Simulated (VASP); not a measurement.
**LiBH4 in VASP 6.6.1, single-point calculation**

INCAR

```
LWAVE = .FALSE.
LASPH = .TRUE.
LCHARG = .FALSE.
ISIF = 2
EDIFF = 1E-7
IBRION = -1
ISMEAR = -1
NELM = 87
PREC = Accurate
SIGMA = 0.02
NBANDS = 14
ENCUT = 520
LREAL = .FALSE.
NSW = 0
METAGGA = MS2
```

KPOINTS

```
KPOINTS created by Atomic Simulation Environment
0
Gamma
8 8 8
0 0 0
```

POSCAR

```
Li B  H
 1.0000000000000000
    -0.0083879917000000    2.8433870066000000    2.8433870066000000
     2.8433870066000000   -0.0083879917000000    2.8433870066000000
     2.8349990149000002    2.8349990149000002    0.0000000000000000
 Li  B   H
   1   1   4
Cartesian
  0.0000000000000001  0.0000000000000001  0.1701883258951148
  2.8349990148999997  2.8349990148999997  2.8074841472853294
  2.1344972656821755  2.1344972656821755  2.1120689786802411
  2.1371111674195777  3.5328868623804213  3.5075623009451973
  3.5355007641178244  3.5355007641178244  2.1120689786802411
  3.5328868623804213  2.1371111674195777  3.5075623009451968
```

The recommended PBE PAW datasets give the neutral cell 10 valence electrons.

Command

```
mpirun -np 1 vasp_std
```

How does this run end, and what does it give?

It converged. Results: gap between bands v and c on the k mesh 6.76 eV; least direct gap on the k mesh 7.05 eV; pressure 0.3 GPa; largest force 0.07 eV/Å. Band v is the last that the valence electrons fill when counted band by band, and c is the next.

OSZICAR

```
N       E                     dE             d eps       ncg     rms          rms(c)
DAV:   1    -0.474329462945E+01   -0.47433E+01   -0.34802E+03  2660   0.590E+02
DAV:   2    -0.339092765994E+02   -0.29166E+02   -0.28022E+02  3410   0.116E+02
DAV:   3    -0.353822731934E+02   -0.14730E+01   -0.14691E+01  3924   0.225E+01
DAV:   4    -0.354135290320E+02   -0.31256E-01   -0.31254E-01  3226   0.297E+00
DAV:   5    -0.354138727313E+02   -0.34370E-03   -0.34370E-03  3934   0.270E-01    0.759E+00
DAV:   6    -0.276096819331E+02    0.78042E+01   -0.33633E+00  2680   0.115E+01    0.434E+00
DAV:   7    -0.274114988638E+02    0.19818E+00   -0.12988E+00  3752   0.705E+00    0.141E+00
DAV:   8    -0.274013658228E+02    0.10133E-01   -0.16408E-01  2792   0.308E+00    0.376E-01
DAV:   9    -0.274158514940E+02   -0.14486E-01   -0.22413E-02  3536   0.105E+00    0.159E-01
DAV:  10    -0.274172510620E+02   -0.13996E-02   -0.31819E-03  3314   0.359E-01    0.254E-02
DAV:  11    -0.274172658655E+02   -0.14804E-04   -0.10505E-04  3458   0.736E-02    0.187E-02
DAV:  12    -0.274172571165E+02    0.87490E-05   -0.26801E-05  3278   0.337E-02    0.631E-03
DAV:  13    -0.274172584388E+02   -0.13223E-05   -0.39162E-06  3364   0.150E-02    0.317E-03
DAV:  14    -0.274172596598E+02   -0.12210E-05   -0.39499E-07  3400   0.422E-03    0.916E-04
DAV:  15    -0.274172607220E+02   -0.10622E-05   -0.99587E-08  3056   0.282E-03    0.166E-04
DAV:  16    -0.274172607159E+02    0.60764E-08   -0.43808E-09  1612   0.583E-04
   1 F= -.27417261E+02 E0= -.27417261E+02  d E =-.193487E-14
```

On sound settings PBE gives a gap of 6.25 eV on its mesh and a pressure of 1.4 GPa for the intended cell.

Cost: the VASP run behind this (6 atoms in its input) took 3.2 min (wall time) on one MPI rank of Intel Xeon Platinum 8488C. The host was shared with other jobs, which can slow a run.
